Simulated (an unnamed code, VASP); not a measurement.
**Cross-check of CuAs2O4 (Trippkeite) between VASP and the unnamed code**

Wanted: the spread between two codes on one cell, functional and k mesh. The cell is taken from a series of runs on this material, whose earlier steps may have relaxed, scaled, displaced or heated it; both programs get it as it stands.

Calculated with the unnamed code; plane waves, with VASP 6.6.1 beside it; PBEsol, DFT+U.

## 1. The structure

Symmetry: P4_2/mbc, No. 135, tetragonal system. Conventional cell: a = 8.592 Å, b = 8.592 Å, c = 5.573 Å, α = 90.00°, β = 90.00°, γ = 90.00°. Nearest to Cu lie 6 O at 1.95 to 2.47 Å. Nearest to As lie 3 O at 1.76 to 1.81 Å. Nearest to O lie 2 As at 1.81 Å and 1 Cu at 2.47 Å. Nearest to O lie 1 As at 1.76 Å and 2 Cu at 1.95 Å. Farther neighbours and most contacts between anions are not listed.

## 2. The unnamed code: single point, PBEsol, DFT+U

The unnamed code runs on its default PAW (the set named soft_2) files.

A single point takes one fixed geometry, so differences don't come from the geometry; what else differs is listed under the comparison.

Contents of input.yaml:

```yaml
crystal:
  lattice:
    - [8.592, 0.0, 0.0]
    - [0.0, 8.592, 0.0]
    - [0.0, 0.0, 5.573]
  atoms:
    - { symbol: Cu, position: [0.0, 0.5, 0.25], spin: 1.0 }
    - { symbol: Cu, position: [0.5, 0.0, 0.75], spin: -1.0 }
    - { symbol: Cu, position: [0.0, 0.5, 0.75], spin: -1.0 }
    - { symbol: Cu, position: [0.5, 0.0, 0.25], spin: 1.0 }
    - { symbol: As, position: [0.2008, 0.1613, 0.0] }
    - { symbol: As, position: [0.8387, 0.2008, 0.5] }
    - { symbol: As, position: [0.7992, 0.8387, 0.0] }
    - { symbol: As, position: [0.1613, 0.7992, 0.5] }
    - { symbol: As, position: [0.7008, 0.3387, 0.0] }
    - { symbol: As, position: [0.3387, 0.2992, 0.5] }
    - { symbol: As, position: [0.2992, 0.6613, 0.0] }
    - { symbol: As, position: [0.6613, 0.7008, 0.5] }
    - { symbol: O, position: [0.7034, 0.2034, 0.25] }
    - { symbol: O, position: [0.7966, 0.7034, 0.75] }
    - { symbol: O, position: [0.2966, 0.7966, 0.25] }
    - { symbol: O, position: [0.2034, 0.2966, 0.75] }
    - { symbol: O, position: [0.2966, 0.7966, 0.75] }
    - { symbol: O, position: [0.2034, 0.2966, 0.25] }
    - { symbol: O, position: [0.7034, 0.2034, 0.75] }
    - { symbol: O, position: [0.7966, 0.7034, 0.25] }
    - { symbol: O, position: [0.0971, 0.6246, 0.0] }
    - { symbol: O, position: [0.3754, 0.0971, 0.5] }
    - { symbol: O, position: [0.9029, 0.3754, 0.0] }
    - { symbol: O, position: [0.6246, 0.9029, 0.5] }
    - { symbol: O, position: [0.5971, 0.8754, 0.0] }
    - { symbol: O, position: [0.8754, 0.4029, 0.5] }
    - { symbol: O, position: [0.4029, 0.1246, 0.0] }
    - { symbol: O, position: [0.1246, 0.5971, 0.5] }
magnetization:
  spin_polarized: true
kpoints:
  mp_grid: { grid: [4, 4, 6] }
hamiltonian:
  xc: pbesol
  hubbard:
    occupation_matrices:
      a0_more:
        matrix:
          - [0.9956, 0.0, 0.0, 0.0, -0.0033]
          - [0.0, 0.9947, -0.0024, 0.0, 0.0]
          - [0.0, -0.0024, 0.9947, 0.0, 0.0]
          - [0.0, 0.0, 0.0, 0.9976, 0.0]
          - [-0.0033, 0.0, 0.0, 0.0, 0.9923]
      a0_less:
        matrix:
          - [0.9953, 0.0, 0.0, 0.0, -0.004]
          - [0.0, 0.6814, -0.3158, 0.0, 0.0]
          - [0.0, -0.3158, 0.6814, 0.0, 0.0]
          - [0.0, 0.0, 0.0, 0.9978, 0.0]
          - [-0.004, 0.0, 0.0, 0.0, 0.9912]
      a1_more:
        matrix:
          - [0.9956, 0.0, 0.0, 0.0, 0.0033]
          - [0.0, 0.9947, 0.0024, 0.0, 0.0]
          - [0.0, 0.0024, 0.9947, 0.0, 0.0]
          - [0.0, 0.0, 0.0, 0.9976, 0.0]
          - [0.0033, 0.0, 0.0, 0.0, 0.9923]
      a1_less:
        matrix:
          - [0.9953, 0.0, 0.0, 0.0, 0.004]
          - [0.0, 0.6814, 0.3158, 0.0, 0.0]
          - [0.0, 0.3158, 0.6814, 0.0, 0.0]
          - [0.0, 0.0, 0.0, 0.9978, 0.0]
          - [0.004, 0.0, 0.0, 0.0, 0.9912]
      a2_more:
        matrix:
          - [0.9956, 0.0, 0.0, 0.0, -0.0033]
          - [0.0, 0.9947, -0.0024, 0.0, 0.0]
          - [0.0, -0.0024, 0.9947, 0.0, 0.0]
          - [0.0, 0.0, 0.0, 0.9976, 0.0]
          - [-0.0033, 0.0, 0.0, 0.0, 0.9923]
      a2_less:
        matrix:
          - [0.9953, 0.0, 0.0, 0.0, -0.004]
          - [0.0, 0.6814, -0.3158, 0.0, 0.0]
          - [0.0, -0.3158, 0.6814, 0.0, 0.0]
          - [0.0, 0.0, 0.0, 0.9978, 0.0]
          - [-0.004, 0.0, 0.0, 0.0, 0.9912]
      a3_more:
        matrix:
          - [0.9956, 0.0, 0.0, 0.0, 0.0033]
          - [0.0, 0.9947, 0.0024, 0.0, 0.0]
          - [0.0, 0.0024, 0.9947, 0.0, 0.0]
          - [0.0, 0.0, 0.0, 0.9976, 0.0]
          - [0.0033, 0.0, 0.0, 0.0, 0.9923]
      a3_less:
        matrix:
          - [0.9953, 0.0, 0.0, 0.0, 0.004]
          - [0.0, 0.6814, 0.3158, 0.0, 0.0]
          - [0.0, 0.3158, 0.6814, 0.0, 0.0]
          - [0.0, 0.0, 0.0, 0.9978, 0.0]
          - [0.004, 0.0, 0.0, 0.0, 0.9912]
    sites:
      - { site: 0, l: d, u_eff: 6.0, starting_ns: [{ spin: up, occupation_matrix: a0_more }, { spin: down, occupation_matrix: a0_less }] }
      - { site: 1, l: d, u_eff: 6.0, starting_ns: [{ spin: up, occupation_matrix: a1_less }, { spin: down, occupation_matrix: a1_more }] }
      - { site: 2, l: d, u_eff: 6.0, starting_ns: [{ spin: up, occupation_matrix: a2_less }, { spin: down, occupation_matrix: a2_more }] }
      - { site: 3, l: d, u_eff: 6.0, starting_ns: [{ spin: up, occupation_matrix: a3_more }, { spin: down, occupation_matrix: a3_less }] }
scf:
  occupations: { method: fermi_dirac, width: 0.02 }
  lower_state_search: "off"
checkpoint:
  write: ground.run
  compress: false
  write_wavefunctions: false
  write_every: 100000
```

Command:

```sh
dft run input.yaml --threads 32 --pin off --max-ram 143360MiB --backend cuda --events-out ev --progress --plain --runs-dir out
```

Numbers of over 12 decimals in the logs are rounded to 6 here.

The log of the run:

```text
Cu: projections on atomic orbitals take those of the free atom [Ne] 3s2 3p6 3d10 4s1, of charge +0.00 (hamiltonian.pseudopotentials.projection_atoms); the dataset's partial waves leave at most 2.0e-6 of an orbital's norm unspanned inside its sphere
As: projections on atomic orbitals take those of the free atom [Ar] 3d10 4s2 4p3, of charge +0.00 (hamiltonian.pseudopotentials.projection_atoms); the dataset's partial waves leave at most 1.7e-6 of an orbital's norm unspanned inside its sphere
O: projections on atomic orbitals take those of the free atom [He] 2s2 2p4, of charge +0.00 (hamiltonian.pseudopotentials.projection_atoms); the dataset's partial waves leave at most 1.9e-8 of an orbital's norm unspanned inside its sphere
Engine: dft, aarch64-unknown-linux-gnu
Pseudopotentials: kind: paw
Pseudopotential: Cu, paw, valence charge 19, recommended cutoff 420 eV (normal), Cu.paw
Pseudopotential: As, paw, valence charge 15, recommended cutoff 420 eV (normal), As.paw
Pseudopotential: O, paw, valence charge 6, recommended cutoff 420 eV (normal), O.paw
Functional definition: PBEsol
  exchange = pbesol_x
  correlation = pbesol_c
concurrent solve slots: 24 of 32 are kept, ahead of what memory takes: no pass of the eigensolver takes more rounds on 24
[...]
Crystal: 28 atoms, lattice volume = 411.413 Å³
Basis set: ecut = 420 eV, 8043 PW (Γ)
Bands: 178, of which v1, the nominal top of the filled ones, is band 146 counted from 1 (145 counted from 0)
Symmetry: 8 space group operations
Space group: P-4b2 (ITA 117), of the structure as read, at distance tolerance 7.4e-5 Å
Magnetic group: BNS 135.490 (UNI 1150), of the structure as read, at distance tolerance 7.4e-5 Å
k-points: 24 of 96 (time reversal used)
Non-local potential: Cu, projectors of the file, l = 0: 3, l = 1: 2, l = 2: 3, l = 3: 1
Non-local potential: As, projectors of the file, l = 0: 2, l = 1: 2, l = 2: 3, l = 3: 1
Non-local potential: O, projectors of the file, l = 0: 2, l = 1: 2, l = 2: 1
PAW form: soft (Blöchl's): semilocal exchange-correlation on the pseudo side does not see the compensation charge
PAW frozen core: Cu, regenerated for the run's functional, and the local potential with it (the file was generated under x = pbe(κ = 0.804, μ = 0.219515), c = pbe(β = 0.066725))
PAW frozen core: As, regenerated for the run's functional, and the local potential with it (the file was generated under x = pbe(κ = 0.804, μ = 0.219515), c = pbe(β = 0.066725))
PAW frozen core: O, regenerated for the run's functional, and the local potential with it (the file was generated under x = pbe(κ = 0.804, μ = 0.219515), c = pbe(β = 0.066725))
PAW one-centre angular grid: Cu, 590 points (default); XC on 64 Gauss nodes
PAW one-centre angular grid: As, 590 points (default); XC on 64 Gauss nodes
PAW one-centre angular grid: O, 110 points (default); XC on 64 Gauss nodes
Initial density: superposition of atomic densities (chi_scale 0.1, normalization cell, long waves kept (reshape's long-wave potential 0.06 eV rms))
Starting moments: Σ|m| = 4 μB on 4 of 28 sites
Starting magnetic order: antiferromagnet; an inversion exchanges its spin sublattices: spin-degenerate at every k-point
Initial wavefunctions: pseudopotential atomic-orbital guess
[...]
Functional: x = pbesol(κ = 0.804, μ = 0.123457), c = pbesol(β = 0.046)
SCF iter   1: F=—  HF=-73818.374143 eV  |F-HF|=—  |Δ(HF+E_count)|=         —  Δρ=3.67e-2 (↑3.67e-2 ↓3.67e-2)  dr2=1.22e1  dr2_m=1.55e0  M=0.000 μB ∫|m|=3.309 μB  β_m=0.30  ethr=3.10e-3  ⟨swp⟩=6.0  Hψ=29017  notcnv=0  defer=328
preconditioner: auto → Resta (q_TF=auto, 2.577 Å⁻¹)  ε∞=4.4  [insulator: Δε(μ)=0.355 eV  Ē_g=13.312 eV  σ=0.020 eV  W_gap=1.00  n_scr=128 (ndim 8)  ℏωp=24.6 eV  f_vac=0.141  D(μ)=0.00/eV (n_scr^D=0)  ε∞_Penn≈4.4]
spin=Collinear: Resta preconditioning applied to the charge; magnetization (m = ρ↑ − ρ↓) channel mixes plain (no charge-response kernel on spin).
SCF iter   2: F=—  HF=-73816.874708 eV  |F-HF|=—  |Δ(HF+E_count)|=    1.50e0  Δρ=2.45e-2 (↑2.45e-2 ↓2.45e-2)  dr2=4.87e0  dr2_m=4.96e-1  M=0.000 μB ∫|m|=3.546 μB  β_m=0.30  ethr=3.10e-3  ⟨swp⟩=2.0  Hψ=12980  notcnv=0  defer=1112
[...]
SCF iter   8: F=—  HF=-73816.565545 eV  |F-HF|=—  |Δ(HF+E_count)|=   1.27e-2  Δρ=3.23e-4 (↑3.23e-4 ↓3.23e-4)  dr2=9.04e-4  dr2_m=6.10e-5  M=0.000 μB ∫|m|=3.690 μB  β_m=0.30  ethr=1.11e-6  ⟨swp⟩=2.0  Hψ=10590  notcnv=0  defer=1218
Mixer restart at iter 8: flushing history
spin-set hold released at iteration 8 (site moments contracting): the magnetisation degrees of freedom join the quasi-Newton model from the next iteration; the mixer history was flushed
SCF iter   9: F=—  HF=-73816.567360 eV  |F-HF|=—  |Δ(HF+E_count)|=   1.82e-3  Δρ=1.69e-4 (↑1.69e-4 ↓1.69e-4)  dr2=2.77e-4  dr2_m=5.36e-6  M=0.000 μB ∫|m|=3.692 μB  β_m=0.65  ethr=3.10e-7  ⟨swp⟩=2.0  Hψ=10802  notcnv=0  defer=1218
SCF iter  10: F=—  HF=-73816.574825 eV  |F-HF|=—  |Δ(HF+E_count)|=   7.46e-3  Δρ=1.81e-4 (↑1.81e-4 ↓1.81e-4)  dr2=2.37e-4  dr2_m=1.53e-5  M=0.000 μB ∫|m|=3.692 μB  β_m=0.65  ethr=9.48e-8  ⟨swp⟩=3.0  Hψ=14460  notcnv=0  defer=1218
SCF iter  11: F=—  HF=-73816.573821 eV  |F-HF|=—  |Δ(HF+E_count)|=   1.00e-3  Δρ=2.64e-4 (↑2.64e-4 ↓2.64e-4)  dr2=6.02e-4  dr2_m=8.37e-5  M=0.000 μB ∫|m|=3.696 μB  β_m=0.67  ethr=8.12e-8  ⟨swp⟩=2.0  Hψ=14942  notcnv=0  defer=1218
SCF iter  12: F=—  HF=-73816.573754 eV  |F-HF|=—  |Δ(HF+E_count)|=   6.70e-5  Δρ=4.61e-5 (↑4.61e-5 ↓4.61e-5)  dr2=1.88e-5  dr2_m=8.16e-8  M=0.000 μB ∫|m|=3.694 μB  β_m=0.59  ethr=8.12e-8  ⟨swp⟩=2.0  Hψ=14430  notcnv=0  defer=1218
SCF iter  13: F=—  HF=-73816.574803 eV  |F-HF|=—  |Δ(HF+E_count)|=   1.05e-3  Δρ=1.49e-5 (↑1.49e-5 ↓1.49e-5)  dr2=1.42e-6  dr2_m=1.13e-7  M=0.000 μB ∫|m|=3.694 μB  β_m=0.74  ethr=6.43e-9  ⟨swp⟩=2.0  Hψ=14532  notcnv=0  defer=1218
SCF iter  14: F=—  HF=-73816.574806 eV  |F-HF|=—  |Δ(HF+E_count)|=   2.70e-6  Δρ=1.08e-5 (↑1.08e-5 ↓1.08e-5)  dr2=8.64e-7  dr2_m=5.40e-8  M=0.000 μB ∫|m|=3.694 μB  β_m=0.87  ethr=4.86e-10  ⟨swp⟩=2.0  Hψ=14334  notcnv=0  defer=1218
SCF iter  15: F=—  HF=-73816.574806 eV  |F-HF|=—  |Δ(HF+E_count)|=   6.02e-7  Δρ=3.65e-6 (↑3.65e-6 ↓3.65e-6)  dr2=1.84e-7  dr2_m=6.41e-9  M=0.000 μB ∫|m|=3.694 μB  β_m=0.83  ethr=2.96e-10  ⟨swp⟩=2.0  Hψ=14334  notcnv=0  defer=1218
SCF iter  16: F=-73816.574806 eV  HF=-73816.574806 eV  |F-HF|=7.36e-9  |Δ(HF+E_count)|=   5.44e-8  Δρ=2.09e-6 (↑2.09e-6 ↓2.09e-6)  dr2=5.90e-8  dr2_m=1.75e-9  M=0.000 μB ∫|m|=3.694 μB  ethr=3.42e-11  ⟨swp⟩=2.9  Hψ=17468  notcnv=0
SCF 1 converged in 16 iterations: F = -73816.574806 eV  dr2 = 5.90e-8
  greatest PAW one-centre occupation: 1.000 electrons in one spin orbital (limit 2), on the Cu atom at site 2 (counted from 0), in its partial waves of l = 0
SCF converged after 16 iterations
Magnetization: 0.0000 μB (146.0000 up, 146.0000 down)
Absolute magnetization: 3.6723 μB (∫|ρ↑−ρ↓|, with the PAW one-centre terms)
Spin contamination: 1.9868 ħ² per cell (⟨S²⟩ above its minimum at these occupations)
Per-site moments (μB) at R_I (Å): [(0.671622, 0.802339), (-0.671622, 0.802339), (-0.671622, 0.802339), (0.671622, 0.802339), (-1.4518222432996074e-10, 0.727997), (-1.4518238549821655e-10, 0.727997), (-1.4518224258845882e-10, 0.727997), (-1.4518234142914413e-10, 0.727997), (-1.4518235206056422e-10, 0.727997), (-1.4518228843581033e-10, 0.727997), (-1.451823383032503e-10, 0.727997), (-1.4518252407930878e-10, 0.727997), (-0.010693, 0.748553), (0.010693, 0.748553), (-0.010693, 0.7485534280 [...]
Free energy (F): -73816.574806 eV
Harris-Foulkes:  -73816.574806 eV  (|F-HF|=7.36e-9)
Internal energy: -73816.574806 eV  (E = F + TS)
E sigma→0 (E₀):  -73816.574806 eV
Fermi energy:    7.067181 eV
--- Per-component energies (eV) ---
  E_band       = -4800.398524
  E_kinetic    = 4798.375581
  E_local      = -50419.759091  (includes V_loc(G=0)·N_el)
  E_nonlocal   = -2982.116558
  E_hartree    = 23499.811797
  E_xc         = -2134.172673
  E_vxc        = -2568.684691  (∫ρ·V_xc dr)
  E_hubbard    = 3.292697  (on-site DFT+U / exact-exchange correction)
  E_vhub       = -105.243304  (the Hubbard potential's part of the band-sum identity)
  E_paw        = -23291.760716  (= ΣΔE_a)
  E_vpaw       = -522.631205  (= ΣTr[D̂ρ^β])
  E_aug_tail   = 0.040688  (compensation charges beyond the density's cutoff)
  E_ewald      = -23299.407376
  E_core_change = 9.120845  (= ΣΔE_core)
  E_smearing   = -0.000000  (= −TS)
  E_closure    = 0.000000  (closes the sum)
  Σ components = -73816.574806   (vs F -73816.574806, Δ=0.00e0)
--- Specified on-site occupations, and those of the state reported ---
  electrons in the specified blocks: 37.2880 specified, 37.2762 found
  site 2 (l=d) ↑: largest change of an orbital's occupation 0.0030; electrons 4.3471 specified, 4.3449 found; spectral distance 0.0031
  site 1 (l=d) ↑: largest change of an orbital's occupation 0.0030; electrons 4.3471 specified, 4.3449 found; spectral distance 0.0031
  site 0 (l=d) ↓: largest change of an orbital's occupation 0.0030; electrons 4.3471 specified, 4.3449 found; spectral distance 0.0031
  site 3 (l=d) ↓: largest change of an orbital's occupation 0.0030; electrons 4.3471 specified, 4.3449 found; spectral distance 0.0031
  site 1 (l=d) ↓: largest change of an orbital's occupation 0.0005; electrons 4.9749 specified, 4.9742 found; spectral distance 0.0005
  site 2 (l=d) ↓: largest change of an orbital's occupation 0.0005; electrons 4.9749 specified, 4.9742 found; spectral distance 0.0005
  site 0 (l=d) ↑: largest change of an orbital's occupation 0.0005; electrons 4.9749 specified, 4.9742 found; spectral distance 0.0005
  site 3 (l=d) ↑: largest change of an orbital's occupation 0.0005; electrons 4.9749 specified, 4.9742 found; spectral distance 0.0005
Occupation matrices written to <dir>
```

Run time: 3.4 s. Hardware: 1 × NVIDIA GB200 with 32 threads of Arm Neoverse V2, shared host; peak memory 1.7 GiB.

(Part 1 of 2 ends here.)

[Lines on the potential files, build, host, timing and source positions are cut from VASP's logs without a mark.]

[Logs are printed without paths, hosts, clocks, repeated set-up lines and the standing remarks that a program may print on its own settings, such as how far it seeks lower states.]

[Hosts, paths, dates, database ids (printed as entryN), source tags and the programs' standing remarks are cut or masked in the printed files.]

[VASP runs that did not converge can be left out without a line of their own.]
